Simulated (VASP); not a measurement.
Here is a VASP 6.6.1 calculation.

Contents of INCAR:

```
ALGO = Normal
DIPOL = 0.5 0.5 0.500
EDIFF = 1E-7
ENCUT = 520
GGA = PE
IDIPOL = 3
ISIF = 2
ISMEAR = -1
LASPH = True
LCHARG = False
LDIPOL = True
LREAL = False
LWAVE = False
NBANDS = 54
NELM = 60
PREC = Accurate
SIGMA = 0.05
```

Contents of KPOINTS:

```
k-points
0
Gamma
  8 8 1
```

The input POSCAR:

```
TaSb2
1.0
    3.6977571560      0.0000000000      0.0000000000
   -1.8488785780      5.1376696421      0.0000000000
    0.0000000000      0.0000000000     28.8903851341
Sb Ta
8 4
Direct
    0.0728977145      0.1457954291      0.2596019390
    0.7722298990      0.5444597980      0.3479136794
    0.0541551601      0.1083103201      0.4028916995
    0.7534873345      0.5069746691      0.4912034398
    0.4860902441      0.9721804881      0.5087965602
    0.1854224285      0.3708448570      0.5971083005
    0.4673476896      0.9346953792      0.6520863206
    0.1666798641      0.3333597281      0.7403980610
    0.4862463851      0.9724927702      0.3283073930
    0.3401386739      0.6802773479      0.4224979859
    0.8994389146      0.7988778293      0.5775020141
    0.7533312035      0.5066624070      0.6716926070
```

Potentials or basis: VASP PAW PBE potentials, release 64 (Sb, Ta_pv).

Command:

```console
$ cat potpaw_PBE.64/Sb/POTCAR potpaw_PBE.64/Ta_pv/POTCAR > POTCAR
$ mpirun -np 1 vasp_std > vasp.out
```

Question: Estimate the largest force.

Answer: 0.613 eV/Å.

Question: What does it give for the band gap on the k mesh?

Answer: None (metal or under the smearing width).

Forces on the atoms (eV/Å):
```
Sb   0.000  0.022  0.196
Sb   0.000 -0.311 -0.528
Sb   0.000  0.146  0.146
Sb   0.000  0.015 -0.011
Sb   0.000 -0.015  0.011
Sb   0.000 -0.146 -0.146
Sb   0.000  0.311  0.528
Sb   0.000 -0.022 -0.196
Ta   0.000  0.133  0.022
Ta   0.000  0.068 -0.037
Ta   0.000 -0.068  0.037
Ta   0.000 -0.133 -0.022
```

Spin-orbit coupling is left out, which matters for the levels of Sb, Ta.

Time and hardware: the PBE single point behind this (12 atoms in its input) took 16 min of wall time on one MPI rank of Intel Xeon Platinum 8488C (Sapphire Rapids). The host was shared with other jobs, which can slow a run.
